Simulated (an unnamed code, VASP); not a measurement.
## CeFe4P12: VASP beside the unnamed code

One calculation is typed for both programs; each brings its own data sets. How far apart do they land? The cell is taken from a series of runs on this material, whose earlier steps may have relaxed, scaled, displaced or heated it; both programs get it as it stands.

Method: plane waves, with VASP 6.6.1 beside it; LDA and r2SCAN, in the unnamed code.

## (1) The structure

Symmetry: Im-3, No. 204, cubic system. Conventional cell: a = 7.703 Å, b = 7.703 Å, c = 7.703 Å, α = 90.00°, β = 90.00°, γ = 90.00°. Nearest to Ce lie 12 P at 2.94 Å. Nearest to Fe lie 6 P at 2.21 Å. P has 2 Fe at 2.21 Å and 6 P at 2.31 to 2.91 Å and 1 Ce at 2.94 Å nearest. Farther neighbours are not listed.

## (2) VASP: single point, LDA

A single point takes one fixed geometry, so differences don't come from the geometry; what else differs is listed under the comparison.

Lines of VASP's logs that name or quote its potential files are left out.

INCAR reads:

```
SYSTEM = CeFe4P12
PREC = Accurate
ENCUT = 520
EDIFF = 1E-06
NELM = 200
ISMEAR = 0
SIGMA = 0.01
LREAL = .FALSE.
ALGO = Normal
GGA = PW92
NBANDS = 69
LASPH = .TRUE.
LORBIT = 11
LWAVE = .FALSE.
LCHARG = .FALSE.
ISIF = 2
GGA_COMPAT = .FALSE.
EFERMI = MIDGAP
LMAXMIX = 6
KPAR = 4
```

POSCAR reads:

```
CeFe4P12
1.0
   -3.8517354262      3.8517354262      3.8517354262
    3.8517354262     -3.8517354262      3.8517354262
    3.8517354262      3.8517354262     -3.8517354262
Ce Fe P
1 4 12
Direct
    0.0000000000      0.0000000000      0.0000000000
    0.0000000000      0.0000000000      0.5000000000
    0.0000000000      0.5000000000      0.0000000000
    0.5000000000      0.5000000000      0.5000000000
    0.5000000000      0.0000000000      0.0000000000
    0.1975218438      0.3502778115      0.8472440323
    0.3502778115      0.8472440323      0.1975218438
    0.5030337792      0.3502778115      0.1527559677
    0.6497221885      0.8472440323      0.4969662208
    0.4969662208      0.6497221885      0.8472440323
    0.6497221885      0.1527559677      0.8024781562
    0.8472440323      0.1975218438      0.3502778115
    0.8024781562      0.6497221885      0.1527559677
    0.3502778115      0.1527559677      0.5030337792
    0.8472440323      0.4969662208      0.6497221885
    0.1527559677      0.5030337792      0.3502778115
    0.1527559677      0.8024781562      0.6497221885
```

KPOINTS reads:

```
Automatic mesh
0
Gamma
4 4 4
0 0 0
```

PAW data sets: Ce, Fe and P (LDA family, release 64).

Started as:

```
$ mpirun -np 4 vasp_std
```

Numbers of over 12 decimals in the logs are rounded to 6 here.

The program printed:

```text
[banner, memory and clock lines left out]
running    4 mpi-ranks, on    1 nodes
 distrk:  each k-point on    1 cores,    4 groups
 distr:  one band on    1 cores,    1 groups

 POSCAR found type information on POSCAR CeFeP
 POSCAR found :  3 types and      17 ions
|                                                                             |
|               ----> ADVICE to this user running VASP <----                  |
|                                                                             |
|     You have a (more or less) 'large supercell' and for larger cells it     |
|     might be more efficient to use real-space projection operators.         |
|     Therefore, try LREAL= Auto in the INCAR file.                           |
|     Mind: For very accurate calculation, you might also keep the            |
|     reciprocal projection scheme (i.e. LREAL=.FALSE.).                      |
|                                                                             |

|                                                                             |
|               ----> ADVICE to this user running VASP <----                  |
|                                                                             |
|     You enforced a specific xc type in the INCAR file but a different       |
|     [... a line on the potential file left out ...]
|     I HOPE YOU KNOW WHAT YOU ARE DOING!                                     |
|                                                                             |

 LDA part: xc-table for (Slater(with rela. corr.)+PW92), standard interpolation
 POSCAR, INCAR and KPOINTS ok, starting setup
 FFT: planning ... GRIDC
 FFT: planning ... GRID_SOFT
 FFT: planning ... GRID
 WAVECAR not read
 entering main loop
       N       E                     dE             d eps       ncg     rms          rms(c)
DAV:   1     0.902928500728E+03    0.90293E+03   -0.42037E+04  1104   0.160E+03
DAV:   2     0.235023866574E+02   -0.87943E+03   -0.84275E+03  1104   0.400E+02
DAV:   3    -0.126279524844E+03   -0.14978E+03   -0.13389E+03  1508   0.158E+02
DAV:   4    -0.138857591320E+03   -0.12578E+02   -0.12335E+02  1576   0.530E+01
DAV:   5    -0.139336936411E+03   -0.47935E+00   -0.47683E+00  2000   0.997E+00    0.745E+02
DAV:   6    -0.176766557584E+03   -0.37430E+02   -0.37285E+02  1764   0.166E+02    0.272E+02
DAV:   7    -0.603698810978E+03   -0.42693E+03   -0.43890E+03  1727   0.624E+02    0.686E+03
DAV:   8    -0.381295394952E+03    0.22240E+03   -0.38016E+02  1736   0.106E+02    0.147E+03
DAV:   9    -0.211826797439E+03    0.16947E+03   -0.17379E+03  1806   0.269E+02    0.438E+02
DAV:  10    -0.142103022151E+03    0.69724E+02   -0.32120E+02  1704   0.111E+02    0.856E+01
DAV:  11    -0.143340788057E+03   -0.12378E+01   -0.57263E+01  1632   0.320E+01    0.155E+02
DAV:  12    -0.143999156114E+03   -0.65837E+00   -0.21319E+00  1808   0.793E+00    0.110E+02
DAV:  13    -0.143343982011E+03    0.65517E+00   -0.80500E-01  1763   0.862E+00    0.758E+01
DAV:  14    -0.138981816684E+03    0.43622E+01   -0.14856E+00  1441   0.583E+00    0.591E+01
[...]
DAV:  53    -0.130558583162E+03    0.10691E-01   -0.56727E-03  1896   0.445E-01    0.484E+00
DAV:  54    -0.130554073521E+03    0.45096E-02   -0.43902E-03  1819   0.419E-01    0.695E-01
DAV:  55    -0.130553980524E+03    0.92997E-04   -0.72980E-04  1614   0.106E-01    0.111E+00
DAV:  56    -0.130553934720E+03    0.45804E-04   -0.32841E-04  2032   0.102E-01    0.229E-01
DAV:  57    -0.130553926052E+03    0.86677E-05   -0.13441E-04  1857   0.778E-02    0.129E+00
DAV:  58    -0.130553916377E+03    0.96752E-05   -0.72675E-06  1296   0.183E-02    0.723E-01
DAV:  59    -0.130553913746E+03    0.26309E-05   -0.23214E-06  1084   0.814E-03    0.422E-01
DAV:  60    -0.130553913363E+03    0.38343E-06   -0.79222E-07   660   0.460E-03
   1 F= -.13055391E+03 E0= -.13055391E+03  d E =0.000000E+00
```

From OUTCAR (step 2):

```text
ion  position               nearest neighbor table
   1  0.000  0.000  0.000-   6 2.94   7 2.94  11 2.94  12 2.94  13 2.94  17 2.94   8 2.94  16 2.94
                            14 2.94   9 2.94  15 2.94  10 2.94
   2  0.000  0.000  0.500-  12 2.21  17 2.21   6 2.21  13 2.21  14 2.21   9 2.21
   3  0.000  0.500  0.000-   7 2.21  11 2.21  15 2.21  16 2.21   6 2.21  13 2.21
   4  0.500  0.500  0.500-   8 2.21   9 2.21  10 2.21  14 2.21  15 2.21  16 2.21
   5  0.500  0.000  0.000-   8 2.21  10 2.21   7 2.21  11 2.21  12 2.21  17 2.21
   6  0.198  0.350  0.847-   2 2.21   3 2.21  10 2.31   8 2.35   7 2.91  12 2.91  14 2.91  15 2.91
                             1 2.94
   7  0.350  0.847  0.198-   3 2.21   5 2.21   9 2.31  14 2.35  12 2.91   6 2.91  10 2.91  16 2.91
                             1 2.94
   8  0.503  0.350  0.153-   5 2.21   4 2.21  13 2.31   6 2.35  11 2.91  12 2.91   9 2.91  15 2.91
                             1 2.94
   9  0.650  0.847  0.497-   2 2.21   4 2.21   7 2.31  11 2.35  12 2.91  16 2.91  13 2.91   8 2.91
                             1 2.94
  10  0.497  0.650  0.847-   5 2.21   4 2.21   6 2.31  13 2.35   7 2.91  14 2.91  16 2.91  17 2.91
                             1 2.94
  11  0.650  0.153  0.802-   3 2.21   5 2.21  14 2.31   9 2.35  13 2.91  17 2.91  15 2.91   8 2.91
                             1 2.94
  12  0.847  0.198  0.350-   2 2.21   5 2.21  15 2.31  16 2.35   9 2.91   6 2.91   7 2.91   8 2.91
                             1 2.94
  13  0.802  0.650  0.153-   2 2.21   3 2.21   8 2.31  10 2.35  11 2.91  17 2.91  16 2.91   9 2.91
                             1 2.94
  14  0.350  0.153  0.503-   2 2.21   4 2.21  11 2.31   7 2.35  15 2.91  17 2.91  10 2.91   6 2.91
                             1 2.94
  15  0.847  0.497  0.650-   3 2.21   4 2.21  12 2.31  17 2.35  14 2.91   6 2.91   8 2.91  11 2.91
                             1 2.94
  16  0.153  0.503  0.350-   3 2.21   4 2.21  17 2.31  12 2.35   9 2.91   7 2.91  13 2.91  10 2.91
                             1 2.94
  17  0.153  0.802  0.650-   2 2.21   5 2.21  16 2.31  15 2.35  14 2.91  11 2.91  13 2.91  10 2.91
                             1 2.94

  LATTYP: Found a body centered cubic cell.
 ALAT       =     7.7034708524

 Subroutine GETGRP returns: Found 24 space group operations
 (whereof 24 operations were pure point group operations)

The static configuration has the point symmetry T_h .

 Found      8 irreducible k-points:

   k-points           NKPTS =      8   k-points in BZ     NKDIM =      8   number of bands    NBANDS=     69

   dimension x,y,z NGX =    50 NGY =   50 NGZ =   50
   dimension x,y,z NGXF=   100 NGYF=  100 NGZF=  100

   ENCUT  =  520.0 eV  38.22 Ry    6.18 a.u.  12.40 12.40 12.40*2*pi/ulx,y,z

   NELECT =     104.0000    total number of electrons

 k-points in reciprocal lattice and weights: Automatic mesh
   0.00000000  0.00000000  0.00000000       0.016
   0.25000000  0.00000000  0.00000000       0.188
   0.50000000  0.00000000  0.00000000       0.094
   0.25000000  0.25000000  0.00000000       0.375
   0.25000000  0.25000000  0.25000000       0.031
  -0.25000000  0.25000000  0.25000000       0.094
   0.50000000  0.50000000  0.25000000       0.188
   0.50000000  0.50000000  0.50000000       0.016

 average (electrostatic) potential at core
       1 -73.3410       2 -40.1226       3 -40.1226       4 -40.1226       5 -40.1226
       6 -80.5787       7 -80.5787       8 -80.5787       9 -80.5787      10 -80.5787
      11 -80.5787      12 -80.5787      13 -80.5787      14 -80.5787      15 -80.5787
      16 -80.5787      17 -80.5787

 E-fermi :   9.4034

 k-point     1 :       0.0000    0.0000    0.0000
  band No.  band energies     occupation
    ...
     48       8.3897      2.00000
     49       8.6846      2.00000
     50       8.6846      2.00000
     51       9.1544      2.00000
     52       9.1963      2.00000
     53       9.6897      0.00000
     54       9.6897      0.00000
     55       9.6897      0.00000
     56       9.7805      0.00000
     57       9.7805      0.00000
    ...

 k-point     2 :       0.2500    0.0000    0.0000
  band No.  band energies     occupation
    ...
     48       8.4551      2.00000
     49       8.4968      2.00000
     50       8.5853      2.00000
     51       8.8267      2.00000
     52       8.8449      2.00000
     53       9.6480      0.00000
     54       9.6717      0.00000
     55       9.7053      0.00000
     56       9.7685      0.00000
     57       9.7951      0.00000
    ...

 k-point     3 :       0.5000    0.0000    0.0000
  band No.  band energies     occupation
    ...
     48       8.3409      2.00000
     49       8.5657      2.00000
     50       8.5817      2.00000
     51       8.6055      2.00000
     52       8.7679      2.00000
     53       9.6105      0.00000
     54       9.6598      0.00000
     55       9.7186      0.00000
     56       9.8160      0.00000
     57       9.8446      0.00000
    ...

  Total       -4.7011711     -4.7011711     -4.7011711     -0.0000000      0.0000000      0.0000000
  in kB      -32.9524191    -32.9524191    -32.9524191     -0.0000000      0.0000000      0.0000000
  external PRESSURE =     -32.9524191 kB  Pullay stress =       0.0000000 kB

  energy-cutoff  :      520.00
  volume of cell :      228.58
      direct lattice vectors                 reciprocal lattice vectors
    -3.851735426  3.851735426  3.851735426     0.000000000  0.129811616  0.129811616
     3.851735426 -3.851735426  3.851735426     0.129811616  0.000000000  0.129811616
     3.851735426  3.851735426 -3.851735426     0.129811616  0.129811616  0.000000000

 POSITION                                       TOTAL-FORCE (eV/Angst)
 -----------------------------------------------------------------------------------
      0.00000      0.00000      0.00000         0.000000      0.000000     -0.000000
      1.92587      1.92587     -1.92587         0.000000      0.000000     -0.000000
      1.92587     -1.92587      1.92587         0.000000      0.000000     -0.000000
      1.92587      1.92587      1.92587         0.000000      0.000000     -0.000000
     -1.92587      1.92587      1.92587         0.000000      0.000000     -0.000000
      3.85174      2.67498     -1.15338        -0.000000     -0.014118     -0.036690
      2.67498     -1.15338      3.85174        -0.014118     -0.036690     -0.000000
     -0.00000      1.17675      2.69835         0.000000      0.014118     -0.036690
      2.67498      1.15338      3.85174        -0.014118      0.036690     -0.000000
      3.85174      2.67498      1.15338         0.000000     -0.014118      0.036690
      1.17675      5.00512      0.00000         0.014118      0.036690      0.000000
     -1.15338      3.85174      2.67498        -0.036690     -0.000000     -0.014118
      0.00000      1.17675      5.00512         0.000000      0.014118      0.036690
      1.17675      2.69835      0.00000         0.014118     -0.036690     -0.000000
      1.15338      3.85174      2.67498         0.036690      0.000000     -0.014118
      2.69835      0.00000      1.17675        -0.036690     -0.000000      0.014118
      5.00512      0.00000      1.17675         0.036690      0.000000      0.014118
 -----------------------------------------------------------------------------------
    total drift:                               -0.000000     -0.000000      0.000000

  FREE ENERGIE OF THE ION-ELECTRON SYSTEM (eV)
  ---------------------------------------------------
  free  energy   TOTEN  =      -130.5539133628 eV

  energy  without entropy=     -130.5539133628  energy(sigma->0) =     -130.55391336

 total charge
# of ion       s       p       d       f       tot
--------------------------------------------------
    1        2.024   5.701   0.922   1.137   9.783
    2        0.511   0.809   6.661   0.000   7.980
    3        0.511   0.809   6.661   0.000   7.980
    4        0.511   0.809   6.661   0.000   7.980
    5        0.511   0.809   6.661   0.000   7.980
    6        1.051   1.419   0.000   0.000   2.470
    7        1.051   1.419   0.000   0.000   2.470
    8        1.051   1.419   0.000   0.000   2.470
    9        1.051   1.419   0.000   0.000   2.470
   10        1.051   1.419   0.000   0.000   2.470
   11        1.051   1.419   0.000   0.000   2.470
   12        1.051   1.419   0.000   0.000   2.470
   13        1.051   1.419   0.000   0.000   2.470
   14        1.051   1.419   0.000   0.000   2.470
   15        1.051   1.419   0.000   0.000   2.470
   16        1.051   1.419   0.000   0.000   2.470
   17        1.051   1.419   0.000   0.000   2.470
--------------------------------------------------
tot         16.679  25.964  27.566   1.137  71.346

[... 3 further parts left out ...]
```

This run has no spin polarisation, so a moment on Ce and Fe, if there is one, isn't seen. Without U or exact exchange, f electrons of an open shell come out too delocalised.

[end of part 1 of 2]

[Lines on the potential files, build, host, timing and source positions are cut from VASP's logs without a mark.]

[Logs are printed without paths, hosts, clocks, repeated set-up lines and the standing remarks that a program may print on its own settings, such as how far it seeks lower states.]

[Hosts, paths, dates, database ids (printed as entryN), source tags and the programs' standing remarks are cut or masked in the printed files.]

[VASP runs that did not converge can be left out without a line of their own.]
